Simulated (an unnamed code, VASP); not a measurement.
# Cs2InAgCl6 in two plane-wave programs, part 2 of 2

One calculation is typed for both programs; each brings its own data sets and cutoff. How far apart do they land? The cell is taken from a series of VASP runs on this material, whose earlier steps may have relaxed, scaled or displaced it; both programs get it as it stands. Other levels of theory on this material are compared in a session of their own.

VASP 6.6.1 and the unnamed code.

So far. Step 2 (VASP: band structure, LDA): The run ends at a pressure of -0.07 GPa, with forces up to 8.6e-4 eV/Å.

**3. The unnamed code: band structure, LDA**

Level of this step: the unnamed code beside VASP: Kohn-Sham DFT, plane waves, LDA (unnamed code).

The unnamed code runs on its default PAW (the set named soft_2) files.

The same cell, functional (in two slightly different forms), mesh and smearing now go to the unnamed code, which takes its cutoff from its data sets.

The input, input.yaml:

```yaml
crystal:
  lattice:
    - [0.0, 5.097057272, 5.097057272]
    - [5.097057272, 0.0, 5.097057272]
    - [5.097057272, 5.097057272, 0.0]
  atoms:
    - { symbol: Cs, position: [0.75, 0.75, 0.75] }
    - { symbol: Cs, position: [0.25, 0.25, 0.25] }
    - { symbol: In, position: [0.0, 0.0, 0.0] }
    - { symbol: Ag, position: [0.5, 0.5, 0.5] }
    - { symbol: Cl, position: [0.7543975767, 0.7543975767, 0.2456024233] }
    - { symbol: Cl, position: [0.2456024233, 0.2456024233, 0.7543975767] }
    - { symbol: Cl, position: [0.7543975767, 0.2456024233, 0.7543975767] }
    - { symbol: Cl, position: [0.2456024233, 0.7543975767, 0.7543975767] }
    - { symbol: Cl, position: [0.2456024233, 0.7543975767, 0.2456024233] }
    - { symbol: Cl, position: [0.7543975767, 0.2456024233, 0.2456024233] }
hamiltonian:
  xc: lda
  pseudopotentials: { kind: paw }
kpoints:
  mp_grid: { grid: [4, 4, 4] }
  band_path:
    path:
      - [0.0, 0.0, 0.0]
      - [0.14286, 0.0, 0.14286]
      - [0.35714, 0.0, 0.35714]
      - [0.5, 0.0, 0.5]
      - [0.5, 0.07143, 0.57143]
      - [0.5, 0.17857, 0.67857]
      - [0.5, 0.25, 0.75]
      - [0.44643, 0.30357, 0.75]
      - [0.41071, 0.33929, 0.75]
      - [0.375, 0.375, 0.75]
      - [0.21429, 0.21429, 0.42857]
      - [0.10714, 0.10714, 0.21429]
      - [0.0, 0.0, 0.0]
      - [0.21429, 0.21429, 0.21429]
      - [0.42857, 0.42857, 0.42857]
      - [0.5, 0.5, 0.5]
      - [0.55357, 0.39286, 0.55357]
      - [0.60714, 0.28571, 0.60714]
      - [0.60714, 0.25, 0.64286]
      - [0.57143, 0.25, 0.67857]
      - [0.51786, 0.25, 0.73214]
      - [0.5, 0.28571, 0.71429]
      - [0.5, 0.35714, 0.64286]
      - [0.5, 0.46429, 0.53571]
      - [0.48214, 0.48214, 0.53571]
      - [0.42857, 0.42857, 0.64286]
      - [0.39286, 0.39286, 0.71429]
      - [0.60714, 0.21429, 0.60714]
      - [0.55357, 0.10714, 0.55357]
      - [0.5, 0.0, 0.5]
    npoints: 1
scf:
  occupations: { method: gaussian, width: 0.03 }
  n_extra_bands: 11
output:
  forces: true
  stress: true
  eigenvalues: true
```

The run is started by

```bash
dft run input.yaml --threads 4 --pin off --max-ram 9216MiB --backend cpu --events-out ev --progress --plain --runs-dir out
```

Numbers of over 12 decimals in the logs are rounded to 6 here.

The program printed:

```text
scf.n_extra_bands = 11 over 46 filled bands (N_el = 92.0): the run solves 57 bands
Engine: dft, aarch64-unknown-linux-gnu
Pseudopotentials: kind: paw
Pseudopotential: Cs, paw, valence charge 9, recommended cutoff 420 eV (normal), Cs.paw
Pseudopotential: In, paw, valence charge 13, recommended cutoff 420 eV (normal), In.paw
Pseudopotential: Ag, paw, valence charge 19, recommended cutoff 420 eV (normal), Ag.paw
Pseudopotential: Cl, paw, valence charge 7, recommended cutoff 420 eV (normal), Cl.paw
Functional definition: SPW92
  exchange = slater_x
  correlation = pw_c
Crystal: 10 atoms, lattice volume = 264.843 Å³
Basis set: ecut = 420 eV, 5065 PW (Γ)
Bands: 57, of which v1, the nominal top of the filled ones, is band 46 counted from 1 (45 counted from 0)
Symmetry: 48 space group operations
Space group: Fm-3m (ITA 225), of the structure as read, at distance tolerance 6.4e-5 Å
k-points: 8 of 64
Non-local potential: Cs, projectors of the file, l = 0: 3, l = 1: 2, l = 2: 2, l = 3: 2
Non-local potential: In, projectors of the file, l = 0: 2, l = 1: 2, l = 2: 2, l = 3: 2
Non-local potential: Ag, projectors of the file, l = 0: 3, l = 1: 2, l = 2: 2, l = 3: 1
Non-local potential: Cl, projectors of the file, l = 0: 2, l = 1: 2, l = 2: 2
PAW form: soft (Blöchl's): semilocal exchange-correlation on the pseudo side does not see the compensation charge
PAW frozen core: Cs, regenerated for the run's functional, and the local potential with it (the file was generated under x = pbe(κ = 0.804, μ = 0.219515), c = pbe(β = 0.066725))
PAW frozen core: In, regenerated for the run's functional, and the local potential with it (the file was generated under x = pbe(κ = 0.804, μ = 0.219515), c = pbe(β = 0.066725))
PAW frozen core: Ag, regenerated for the run's functional, and the local potential with it (the file was generated under x = pbe(κ = 0.804, μ = 0.219515), c = pbe(β = 0.066725))
PAW frozen core: Cl, regenerated for the run's functional, and the local potential with it (the file was generated under x = pbe(κ = 0.804, μ = 0.219515), c = pbe(β = 0.066725))
PAW one-centre angular grid: Cs, 194 points (default); XC on 64 Gauss nodes
PAW one-centre angular grid: In, 590 points (default); XC on 64 Gauss nodes
PAW one-centre angular grid: Ag, 590 points (default); XC on 64 Gauss nodes
PAW one-centre angular grid: Cl, 110 points (default); XC on 64 Gauss nodes
Initial density: superposition of atomic densities (neutral atoms: chi_scale 0, normalization atom), corrected by the library's trained network
Initial wavefunctions: pseudopotential atomic-orbital guess
Functional: x = slater, c = lda
SCF iter   1: F=—  HF=-30203.583592 eV  |F-HF|=—  |Δ(HF+E_count)|=         —  Δρ=7.74e-3  dr2=1.53e-1  ethr=1.77e-3  ⟨swp⟩=8.4  Hψ=2037  notcnv=0  defer=8
preconditioner: auto → Resta (q_TF=auto, 2.287 Å⁻¹)  ε∞=3.6  [insulator: Δε(μ)=0.458 eV  Ē_g=12.890 eV  σ=0.030 eV  W_gap=1.00  n_scr=58 (ndim 8)  ℏωp=20.9 eV  f_vac=0.026  D(μ)=0.00/eV (n_scr^D=0)  ε∞_Penn≈3.6]
SCF iter   2: F=—  HF=-30203.542878 eV  |F-HF|=—  |Δ(HF+E_count)|=   4.07e-2  Δρ=3.45e-3  dr2=2.46e-2  ethr=1.66e-4  ⟨swp⟩=2.5  Hψ=787  notcnv=0  defer=32
SCF iter   3: F=—  HF=-30203.536377 eV  |F-HF|=—  |Δ(HF+E_count)|=   6.50e-3  Δρ=1.31e-3  dr2=3.75e-3  ethr=2.67e-5  ⟨swp⟩=2.1  Hψ=769  notcnv=0  defer=34
SCF iter   4: F=—  HF=-30203.535596 eV  |F-HF|=—  |Δ(HF+E_count)|=   7.80e-4  Δρ=3.54e-4  dr2=2.86e-4  ethr=4.07e-6  ⟨swp⟩=2.0  Hψ=782  notcnv=0  defer=34
SCF iter   5: F=—  HF=-30203.535598 eV  |F-HF|=—  |Δ(HF+E_count)|=   2.15e-6  Δρ=6.61e-5  dr2=1.41e-5  ethr=3.11e-7  ⟨swp⟩=2.5  Hψ=637  notcnv=0  defer=34
SCF iter   6: F=—  HF=-30203.535451 eV  |F-HF|=—  |Δ(HF+E_count)|=   1.48e-4  Δρ=1.90e-5  dr2=1.38e-6  ethr=1.53e-8  ⟨swp⟩=2.8  Hψ=747  notcnv=0  defer=34
SCF iter   7: F=—  HF=-30203.535451 eV  |F-HF|=—  |Δ(HF+E_count)|=   1.58e-7  Δρ=5.19e-6  dr2=1.12e-7  ethr=1.50e-9  ⟨swp⟩=2.0  Hψ=757  notcnv=0  defer=34
SCF iter   8: F=-30203.535451 eV  HF=-30203.535451 eV  |F-HF|=1.07e-9  |Δ(HF+E_count)|=   3.00e-9  Δρ=1.24e-6  dr2=5.12e-9  ethr=1.09e-10  ⟨swp⟩=12.9  Hψ=2302  notcnv=0
SCF 1 converged in 8 iterations: F = -30203.535451 eV  dr2 = 5.12e-9
  greatest PAW one-centre occupation: 1.002 electrons in one spin orbital (limit 2), on the Ag atom at site 3 (counted from 0), in its partial waves of l = 0
NSCF: frozen V_eff on 30 k-points
SCF converged after 8 iterations
Free energy (F): -30203.535451 eV
Harris-Foulkes:  -30203.535451 eV  (|F-HF|=1.07e-9)
Internal energy: -30203.535451 eV  (E = F + TS)
E sigma→0 (E₀):  -30203.535451 eV
Fermi energy:    5.364892 eV
--- Per-component energies (eV) ---
  E_band       = -624.213785
  E_kinetic    = 2028.836938
  E_local      = -7391.162441  (includes V_loc(G=0)·N_el)
  E_nonlocal   = 709.870475
  E_hartree    = 3054.068140
  E_xc         = -1377.997787
  E_vxc        = -1317.571670  (∫ρ·V_xc dr)
  E_paw        = -21349.885621  (= ΣΔE_a)
  E_vpaw       = -762.323897  (= ΣTr[D̂ρ^β])
  E_aug_tail   = 0.000869  (compensation charges beyond the density's cutoff)
  E_ewald      = -5879.959429
  E_core_change = 2.693407  (= ΣΔE_core)
  E_smearing   = -0.000000  (= −TS)
  E_closure    = 0.000000  (closes the sum)
  Σ components = -30203.535451   (vs F -30203.535451, Δ=0.00e0)
--- Forces (eV/Å), atoms counted from 1 ---
  atom   1  Cs     0.00000000    -0.00000000     0.00000000
  atom   2  Cs     0.00000000     0.00000000     0.00000000
  atom   3  In    -0.00000000     0.00000000     0.00000000
  atom   4  Ag     0.00000000    -0.00000000     0.00000000
  atom   5  Cl    -0.00000000     0.00000000     0.00104718
  atom   6  Cl     0.00000000    -0.00000000    -0.00104718
  atom   7  Cl    -0.00000000     0.00104718     0.00000000
  atom   8  Cl     0.00104718     0.00000000     0.00000000
  atom   9  Cl     0.00000000    -0.00104718     0.00000000
  atom  10  Cl    -0.00104718    -0.00000000    -0.00000000
  max |Σ_I F_I| component: 1.13e-17 eV/Å
--- Stress (GPa, compression-positive) ---
       -0.017667      -0.000000       0.000000
        0.000000      -0.017667      -0.000000
        0.000000      -0.000000      -0.017667
  P = ⅓ Tr σ = -0.0177 GPa (-0.177 kbar)
--- Band table (eV; the first three rows and the last of 8) ---
  k-point 0: bands = [... 42 lower, 3.8107, 3.8107, 5.0649, 5.0649, 5.6632, 9.7680, 9.7680, 9.7680, ... 7 higher]
  k-point 1: bands = [... 42 lower, 3.6103, 3.6953, 4.7020, 4.7020, 6.4835, 9.5820, 10.3682, 10.3948, ... 7 higher]
  k-point 2: bands = [... 42 lower, 3.5671, 3.5671, 4.3967, 4.3967, 7.5060, 8.8434, 11.0768, 11.1444, ... 7 higher]
  k-point 7: bands = [... 42 lower, 3.6654, 3.7789, 3.9700, 4.5401, 8.5053, 9.9402, 11.5065, 11.5065, ... 7 higher]
```

Wall time 6 s (4 threads of Arm Neoverse V1, shared host); peak memory 0.74 GiB; 23 s of CPU time.

Reading the cycles: dr2 is the Hartree energy of the density residual (eV), the measure of convergence; HF is the Harris–Foulkes estimate of the energy, which meets the free energy F at convergence.

**4. Side by side**

Known differences besides the potentials themselves: the two LDA forms differ slightly; the data sets hold 92 valence electrons in the unnamed code (default PAW (the set named soft_2) files) and 84 in VASP; the cutoff is 420 eV in the unnamed code and 350 eV in VASP; VASP's log shows a relativistic correction to its local exchange, the unnamed code's none. Total energies have different zeros and are not compared.

The two programs side by side:

| quantity | unnamed code | VASP | difference |
| --- | --- | --- | --- |
| pressure (GPa) | -0.02 | -0.07 | +0.05 |
| gap over the path points (eV) | 0.598 | 0.633 | -0.035 |

Levels at points of the path, from each program's valence-band top (eV; 4 filled, then empty):

| k (reciprocal lattice) | unnamed code | VASP |
| --- | --- | --- |
| 0.000 0.000 0.000 | -1.25 -1.25 0.00 0.00 0.60 4.70 4.70 | -1.26 -1.26 0.00 0.00 0.63 4.71 4.71 |
| 0.143 0.000 0.143 | -1.37 -1.26 -0.40 0.00 1.05 4.93 4.93 | -1.38 -1.26 -0.40 0.00 1.08 4.95 4.95 |
| 0.357 0.000 0.357 | -1.31 -1.31 -1.27 0.00 2.73 5.67 5.77 | -1.31 -1.31 -1.28 0.00 2.76 5.70 5.80 |
| 0.500 0.000 0.500 | -1.28 -1.28 -1.28 -0.01 3.43 5.96 6.04 | -1.28 -1.28 -1.28 -0.01 3.45 6.00 6.09 |
| 0.500 0.071 0.571 | -1.30 -1.29 -1.28 -0.07 3.43 5.49 6.09 | -1.31 -1.30 -1.28 -0.07 3.46 5.53 6.13 |
| 0.500 0.179 0.679 | -1.35 -1.28 -1.28 -0.37 3.44 4.98 6.28 | -1.36 -1.29 -1.28 -0.37 3.47 5.01 6.32 |
| 0.500 0.250 0.750 | -1.40 -1.29 -1.09 -0.53 3.44 4.88 6.44 | -1.41 -1.29 -1.09 -0.53 3.47 4.91 6.46 |
| 0.446 0.304 0.750 | -1.37 -1.29 -1.19 -0.44 3.40 4.83 6.44 | -1.37 -1.30 -1.19 -0.44 3.43 4.87 6.45 |
| 0.411 0.339 0.750 | -1.34 -1.30 -1.29 -0.36 3.37 4.78 6.37 | -1.35 -1.30 -1.29 -0.36 3.40 4.81 6.37 |
| 0.375 0.375 0.750 | -1.33 -1.32 -1.30 -0.33 3.35 4.76 6.33 | -1.34 -1.32 -1.31 -0.33 3.38 4.79 6.33 |

Among the levels compared at these points, filled levels agree within 8 meV and empty ones within 42 meV.

**5. Outcome**

| Property | Result |
| --- | --- |
| difference in gap over the path points (band structure, LDA) | -0.035 eV |

The difference in gap over the path points is -0.035 eV (band structure, LDA), within the 0.08 eV picked in this series as the mark of a large difference. 3 further runs of this series are not shown here. Such differences can come from data sets, numerical settings and the points named under the comparisons, not from the functional's error against experiment.

[Lines on the potential files, build, host, timing and source positions are cut from VASP's logs without a mark.]

[Logs are printed without paths, hosts, clocks, repeated set-up lines and the standing remarks that a program may print on its own settings, such as how far it seeks lower states.]

[Hosts, paths, dates, database ids (printed as entryN), source tags and the programs' standing remarks are cut or masked in the printed files.]
